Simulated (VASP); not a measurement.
# A VASP study of Sr2CaTeO6 (PBEsol): structure first, properties next, part 2 of 6

How well does PBEsol reproduce what experiment finds for Sr2CaTeO6? The cell is relaxed first, and properties follow on it. The start is a cell from a database of measured crystal structures.

VASP 6.6.1, plane waves and PAW; the level of theory is named at each step.

So far. Step 2 (First try): The fault in the input: wrong count of Hubbard values (LDAU = true, LDAUTYPE = 2, LDAUL = "2 2 2 2 2" and LDAUU = "4"). LDAUL, LDAUU and LDAUJ need one entry a species.

### 3. Full relaxation (PBEsol) (continued)

Level of this step: PBEsol; plane waves and PAW (Sr_sv, Ca_sv, Te, O) (VASP).

From OUTCAR (step 3):

```text
ion  position               nearest neighbor table
   1  0.258  0.468  0.751-  11 2.54  18 2.55  16 2.57  17 2.67  15 2.80  12 2.82   9 2.89  14 2.92
                            17 3.25  18 3.29   7 3.41   6 3.43  13 3.44  10 3.50   5 3.52   8 3.53
   2  0.742  0.968  0.749-  12 2.54  17 2.55  15 2.57  18 2.67  16 2.80  11 2.82  10 2.89  13 2.92
                            18 3.25  17 3.29   8 3.41   5 3.43  14 3.44   9 3.50   6 3.52   7 3.53
   3  0.742  0.532  0.249-   9 2.54  20 2.55  14 2.57  19 2.67  13 2.80  10 2.82  11 2.89  16 2.92
                            19 3.25  20 3.29   7 3.41   6 3.43  15 3.44  12 3.50   5 3.52   8 3.53
   4  0.258  0.032  0.251-  10 2.54  19 2.55  13 2.57  20 2.67  14 2.80   9 2.82  12 2.89  15 2.92
                            20 3.25  19 3.29   8 3.41   5 3.43  16 3.44  11 3.50   6 3.52   7 3.53
   5  0.000  0.500  0.000-  15 2.27  13 2.27  18 2.28  20 2.28   9 2.29  11 2.29   2 3.43   4 3.43
                             3 3.52   1 3.52   1 3.58   3 3.58   2 3.73   4 3.73
   6  0.000  0.000  0.500-  16 2.27  14 2.27  17 2.28  19 2.28  10 2.29  12 2.29   1 3.43   3 3.43
                             2 3.52   4 3.52   4 3.58   2 3.58   1 3.73   3 3.73
   7  0.500  0.000  0.000-  17 1.92  19 1.92  13 1.93  15 1.93   9 1.93  11 1.93   1 3.41   3 3.41
                             2 3.53   4 3.53   4 3.60   2 3.60   1 3.72   3 3.72
   8  0.500  0.500  0.500-  18 1.92  20 1.92  14 1.93  16 1.93  10 1.93  12 1.93   2 3.41   4 3.41
                             3 3.53   1 3.53   1 3.60   3 3.60   2 3.72   4 3.72
   9  0.352  0.267  0.041-   7 1.93   5 2.29   3 2.54   4 2.82   1 2.89   2 3.50
  10  0.648  0.767  0.459-   8 1.93   6 2.29   4 2.54   3 2.82   2 2.89   1 3.50
  11  0.648  0.733  0.959-   7 1.93   5 2.29   1 2.54   2 2.82   3 2.89   4 3.50
  12  0.352  0.233  0.541-   8 1.93   6 2.29   2 2.54   1 2.82   4 2.89   3 3.50
  13  0.273  0.806  0.036-   7 1.93   5 2.27   4 2.57   3 2.80   2 2.92   1 3.44
  14  0.727  0.306  0.464-   8 1.93   6 2.27   3 2.57   4 2.80   1 2.92   2 3.44
  15  0.727  0.194  0.964-   7 1.93   5 2.27   2 2.57   1 2.80   4 2.92   3 3.44
  16  0.273  0.694  0.536-   8 1.93   6 2.27   1 2.57   2 2.80   3 2.92   4 3.44
  17  0.201  0.019  0.772-   7 1.92   6 2.28   2 2.55   1 2.67   1 3.25   2 3.29
  18  0.799  0.519  0.728-   8 1.92   5 2.28   1 2.55   2 2.67   2 3.25   1 3.29
  19  0.799  0.981  0.228-   7 1.92   6 2.28   4 2.55   3 2.67   3 3.25   4 3.29
  20  0.201  0.481  0.272-   8 1.92   5 2.28   3 2.55   4 2.67   4 3.25   3 3.29

  LATTYP: Found a simple monoclinic cell.
 ALAT       =     5.7991900000
 B/A-ratio  =     1.0066164413
 C/A-ratio  =     1.4170065130
 COS(beta)  =    -0.0033946589

 Subroutine GETGRP returns: Found  4 space group operations
 (whereof  2 operations were pure point group operations)

The static configuration has the point symmetry S_2 .
 The point group associated with its full space group is C_2h.

 Found     21 irreducible k-points:

   k-points           NKPTS =     21   k-points in BZ     NKDIM =     21   number of bands    NBANDS=     92

   dimension x,y,z NGX =    48 NGY =   48 NGZ =   80
   dimension x,y,z NGXF=    96 NGYF=   96 NGZF=  160

   ENCUT  =  520.0 eV  38.22 Ry    6.18 a.u.  10.78 10.85 18.67*2*pi/ulx,y,z

   NELECT =     144.0000    total number of electrons

 k-points in reciprocal lattice and weights: Automatic mesh
   0.00000000  0.00000000  0.00000000       0.021
   0.25000000  0.00000000  0.00000000       0.042
   0.50000000  0.00000000  0.00000000       0.021
   0.00000000  0.25000000  0.00000000       0.042
   0.25000000  0.25000000  0.00000000       0.083
   0.50000000  0.25000000  0.00000000       0.042
   0.00000000  0.50000000  0.00000000       0.021
   0.25000000  0.50000000  0.00000000       0.042
   0.50000000  0.50000000  0.00000000       0.021
[...]
0.50000000  0.50000000  0.33333333       0.042
  -0.25000000  0.50000000  0.33333333       0.042

 average (electrostatic) potential at core
       1 -34.9710       2 -34.9710       3 -34.9710       4 -34.9710       5 -42.8474
       6 -42.8474       7 -91.7433       8 -91.7433       9 -70.1934      10 -70.1934
      11 -70.1934      12 -70.1934      13 -70.2378      14 -70.2378      15 -70.2378
      16 -70.2378      17 -70.2144      18 -70.2144      19 -70.2144      20 -70.2144

 E-fermi :   3.0969

 k-point     1 :       0.0000    0.0000    0.0000
  band No.  band energies     occupation
    ...
     68       2.3106      2.00000
     69       2.5817      2.00000
     70       2.5958      2.00000
     71       2.6896      2.00000
     72       2.7668      2.00000
     73       6.2794      0.00000
     74       6.5993      0.00000
     75       9.1694      0.00000
     76       9.3605      0.00000
     77       9.3669      0.00000
    ...

 k-point     2 :       0.2500    0.0000    0.0000
  band No.  band energies     occupation
    ...
     68       2.5248      2.00000
     69       2.5808      2.00000
     70       2.6770      2.00000
     71       2.7322      2.00000
     72       2.7801      2.00000
     73       6.8613      0.00000
     74       6.9329      0.00000
     75       9.0824      0.00000
     76       9.1068      0.00000
     77       9.2609      0.00000
    ...

 k-point     3 :       0.5000    0.0000    0.0000
  band No.  band energies     occupation
    ...
     68       2.6346      2.00000
     69       2.6558      2.00000
     70       2.7342      2.00000
     71       2.7668      2.00000
     72       2.8500      2.00000
     73       7.3260      0.00000
     74       7.3656      0.00000
     75       8.8238      0.00000
     76       9.0535      0.00000
     77       9.1026      0.00000
    ...

  Total       -0.0980163      0.0157995     -0.0406702      0.0000000      0.0000000     -0.0515243
  in kB       -0.5653183      0.0911252     -0.2345691      0.0000000      0.0000000     -0.2971712
  external PRESSURE =      -0.2362541 kB  Pullay stress =       0.0000000 kB

  energy-cutoff  :      520.00
  volume of cell :      277.79
      direct lattice vectors                 reciprocal lattice vectors
     5.779618249  0.000000000  0.002631837     0.172966607  0.000000000  0.121224098
     0.000000000  5.858444352  0.000000000     0.000000000  0.170693778  0.000000000
    -5.748075715  0.000000000  8.201547129    -0.000055504  0.000000000  0.121889315

 POSITION                                       TOTAL-FORCE (eV/Angst)
 -----------------------------------------------------------------------------------
     -2.81171      2.69801      6.15041        -0.001237      0.003890     -0.002420
     -0.03079      5.62723      6.15454         0.001237      0.003890      0.002420
      2.84325      3.16044      2.05377         0.001237     -0.003890      0.002420
      0.06233      0.23122      2.04964        -0.001237     -0.003890     -0.002420
      0.00000      2.92922      0.00000         0.000000     -0.000000     -0.000000
     -2.87404      0.00000      4.10077         0.000000     -0.000000     -0.000000
      2.88981      0.00000      0.00132         0.000000     -0.000000     -0.000000
      0.01577      2.92922      4.10209         0.000000     -0.000000     -0.000000
      1.80643      1.57181      0.37694        -0.002681     -0.005322      0.006395
      1.09915      4.50104      3.72646         0.002681     -0.005322     -0.006395
     -1.77489      4.28663      7.82724         0.002681      0.005322     -0.006395
     -1.06761      1.35741      4.47772        -0.002681      0.005322      0.006395
      1.34436      4.73211      0.32844        -0.004147     -0.008341     -0.002370
      1.56122      1.80288      3.77496         0.004147     -0.008341      0.002370
     -1.31282      1.12634      7.87574         0.004147      0.008341      0.002370
     -1.52968      4.05556      4.42922        -0.004147      0.008341     -0.002370
     -3.33113      0.14619      6.32632         0.007650      0.005694     -0.000715
      0.48864      3.07541      5.97863        -0.007650      0.005694      0.000715
      3.36267      5.71225      1.87785        -0.007650     -0.005694      0.000715
     -0.45709      2.78303      2.22555         0.007650     -0.005694     -0.000715
 -----------------------------------------------------------------------------------
    total drift:                               -0.000000      0.000000      0.000000

  FREE ENERGIE OF THE ION-ELECTRON SYSTEM (eV)
  ---------------------------------------------------
  free  energy   TOTEN  =      -130.5247120833 eV

  energy  without entropy=     -130.5247120833  energy(sigma->0) =     -130.52471208

 reached required accuracy - stopping structural energy minimisation

 total charge
# of ion       s       p       d       tot
------------------------------------------
    1        2.003   5.764   0.214   7.981
    2        2.003   5.764   0.214   7.981
    3        2.003   5.764   0.214   7.981
    4        2.003   5.764   0.214   7.981
    5        2.040   5.887   0.320   8.247
    6        2.040   5.887   0.320   8.247
    7        1.195   1.586   0.528   3.309
    8        1.195   1.586   0.528   3.309
    9        1.562   3.461   0.000   5.023
   10        1.562   3.461   0.000   5.023
   11        1.562   3.461   0.000   5.023
   12        1.562   3.461   0.000   5.023
   13        1.563   3.464   0.000   5.026
   14        1.563   3.464   0.000   5.026
   15        1.563   3.464   0.000   5.026
   16        1.563   3.464   0.000   5.026
   17        1.563   3.468   0.000   5.031
   18        1.563   3.468   0.000   5.031
   19        1.563   3.468   0.000   5.031
   20        1.563   3.468   0.000   5.031
--------------------------------------------------
tot         33.234  79.575   2.551 115.360

[... 3 further parts left out ...]
```

CONTCAR:

```
Sr2CaTeO6
   1.00000000000000
     5.7796182491169450    0.0000000000000000    0.0026318367596859
     0.0000000000000000    5.8584443522708805    0.0000000000000000
    -5.7480757150471531    0.0000000000000000    8.2015471294953670
  Sr              Ca              Te              O
     4     2     2    12
Direct
     0.2592461873723776    0.4605329756748371    0.7498254402773420
     0.7407538126276222    0.9605329756748370    0.7501745597226580
     0.7407538126276222    0.5394670243251630    0.2501745597226580
     0.2592461873723776    0.0394670243251631    0.2498254402773419
     0.0000000000000000    0.5000000000000000    0.0000000000000000
     0.0000000000000000    0.0000000000000000    0.5000000000000000
     0.5000000000000000    0.0000000000000000    0.0000000000000000
     0.5000000000000000    0.5000000000000000    0.5000000000000000
     0.3581470648449044    0.2682989969725388    0.0458450168279987
     0.6418529351550957    0.7682989969725388    0.4541549831720013
     0.6418529351550957    0.7317010030274612    0.9541549831720011
     0.3581470648449044    0.2317010030274612    0.5458450168279989
     0.2723445296431172    0.8077409022239908    0.0399589274325991
     0.7276554703568826    0.3077409022239906    0.4600410725674010
     0.7276554703568826    0.1922590977760094    0.9600410725673939
     0.2723445296431172    0.6922590977760092    0.5399589274326061
     0.1907285884277876    0.0249540999890957    0.7712962149996351
     0.8092714115722127    0.5249540999890956    0.7287037850003649
     0.8092714115722127    0.9750459000109044    0.2287037850003650
     0.1907285884277876    0.4750459000109042    0.2712962149996349
```

The gap is read on the k-mesh alone, so it is an upper bound where the band edges lie off the mesh. The PAW data sets were made with PBE, which is usual practice but a small mismatch for other functionals. The run keeps the 4 symmetry operations of its start, so it cannot find a distortion of lower symmetry.

The steps of the relaxation:

```
step  energy less that of the first step (eV)  largest force (eV/Å)  pressure (GPa)  volume (Å³)
   1                                   0.0000                0.5119            0.53       278.19
   2                                  -0.0162                0.3131           -1.52       280.05
   3                                  -0.0310                0.1221           -0.72       279.27
   4                                  -0.0401                0.1008            0.10       277.24
   5                                  -0.0403                0.1014            0.27       276.83
   6                                  -0.0458                0.0739            0.23       276.92
   7                                  -0.0542                0.1188            0.12       277.19
   8                                  -0.0588                0.0710            0.00       277.57
   9                                  -0.0600                0.0587           -0.09       277.88
  10                                  -0.0618                0.0449           -0.03       277.80
  11                                  -0.0623                0.0697            0.12       277.60
  12                                  -0.0628                0.0510            0.06       277.68
  13                                  -0.0634                0.0327           -0.13       277.88
  14                                  -0.0635                0.0246           -0.10       277.85
  15                                  -0.0639                0.0179            0.05       277.55
  16                                  -0.0639                0.0176            0.06       277.52
  17                                  -0.0641                0.0124            0.01       277.68
  18                                  -0.0642                0.0096           -0.02       277.79
```

```
     cell as run  before   after  change
           a (Å)   5.799   5.780  -0.3 %
           b (Å)   5.838   5.858  +0.4 %
           c (Å)  10.042  10.015  -0.3 %
           β (°)  125.08  125.00  -0.1 %
volume (Å³/atom)   13.91   13.89  -0.1 %
```

The atoms that moved most (Å, as changes of fractional coordinates times the final cell):

```
atom      dx      dy      dz  length
 O18   0.053   0.032   0.008   0.062
 O19   0.053  -0.032   0.008   0.062
 O17  -0.053   0.032  -0.008   0.062
 O20  -0.053  -0.032  -0.008   0.062
 Sr2  -0.014  -0.046   0.013   0.050
 Sr1   0.014  -0.046  -0.013   0.050
 Sr3  -0.014   0.046   0.013   0.050
 Sr4   0.014   0.046  -0.013   0.050
```

The relaxed structure:

```
Sr Ca Te O
1.0
     5.77962    0.00000    0.00263
     0.00000    5.85844    0.00000
    -5.74808    0.00000    8.20155
Sr Ca Te O
4 2 2 12
Direct
  0.25925 0.46053 0.74983
  0.74075 0.96053 0.75017
  0.74075 0.53947 0.25017
  0.25925 0.03947 0.24983
  0.00000 0.50000 0.00000
  0.00000 0.00000 0.50000
  0.50000 0.00000 0.00000
  0.50000 0.50000 0.50000
  0.35815 0.26830 0.04585
  0.64185 0.76830 0.45415
  0.64185 0.73170 0.95415
  0.35815 0.23170 0.54585
  0.27234 0.80774 0.03996
  0.72766 0.30774 0.46004
  0.72766 0.19226 0.96004
  0.27234 0.69226 0.53996
  0.19073 0.02495 0.77130
  0.80927 0.52495 0.72870
  0.80927 0.97505 0.22870
  0.19073 0.47505 0.27130
```

Numbers from this step:

```yaml
electrons: 144
bands: 92
irreducible_k_points: 21
symmetry_operations: 4
free_energy_toten: -130.5247 eV
fermi_energy: 3.097 eV
pressure: -0.02363 GPa
metallic: no
valence_top_at_k: 0.5, 0, 0
conduction_bottom_at_k: 0, 0, 0
least_direct_gap_at_k: 0, 0, 0
scf_cycles_over_all_ionic_steps: 143
gap_on_the_k_mesh: 3.429 eV
least_direct_gap_on_the_k_mesh: 3.513 eV
```

It ends with a largest force of 0.010 eV/Å and a pressure of -0.02 GPa. The volume lies -0.1 % from that of the database's start, which holds the thermal and zero-point expansion of its experiment.

Wall times in the study that this comes from, which may hold more runs than are used here (VASP, Sr2CaTeO6, 20 atoms, cutoff 520 eV), all on 8 MPI ranks of Intel Xeon Platinum 8259CL at 2.50GHz (Skylake/Cascade Lake), shared host:

| run | level | k-mesh | wall time |
| --- | --- | --- | --- |
| cell relaxation | PBEsol | 4×4×3 | 28 min |
| SCF | PBEsol | 4×4×3 | 3.7 min |
| SCF and bands | PBEsol | 4×4×3 | 19 min |
| SCF and DOS | PBEsol | 6×5×4 | 7.8 min |
| SCF and optical response | PBEsol | 6×5×4 | 16 min |
| SCF and bands | TB-mBJ | 4×4×3 | 23 min |

(Part 2 of 6 ends here.)

[Lines on the potential files, build, host, timing and source positions are cut from VASP's logs without a mark.]

[Logs are printed without paths, hosts, clocks, repeated set-up lines and the standing remarks that a program may print on its own settings, such as how far it seeks lower states.]

[Hosts, paths, dates, database ids (printed as entryN), source tags and the programs' standing remarks are cut or masked in the printed files.]

[A measured line is paired with the nearest computed mode of its activity, which favours agreement.]

[In band tables of VASP the shares of atoms and orbitals are scaled to a sum of 1 inside the atoms' spheres.]
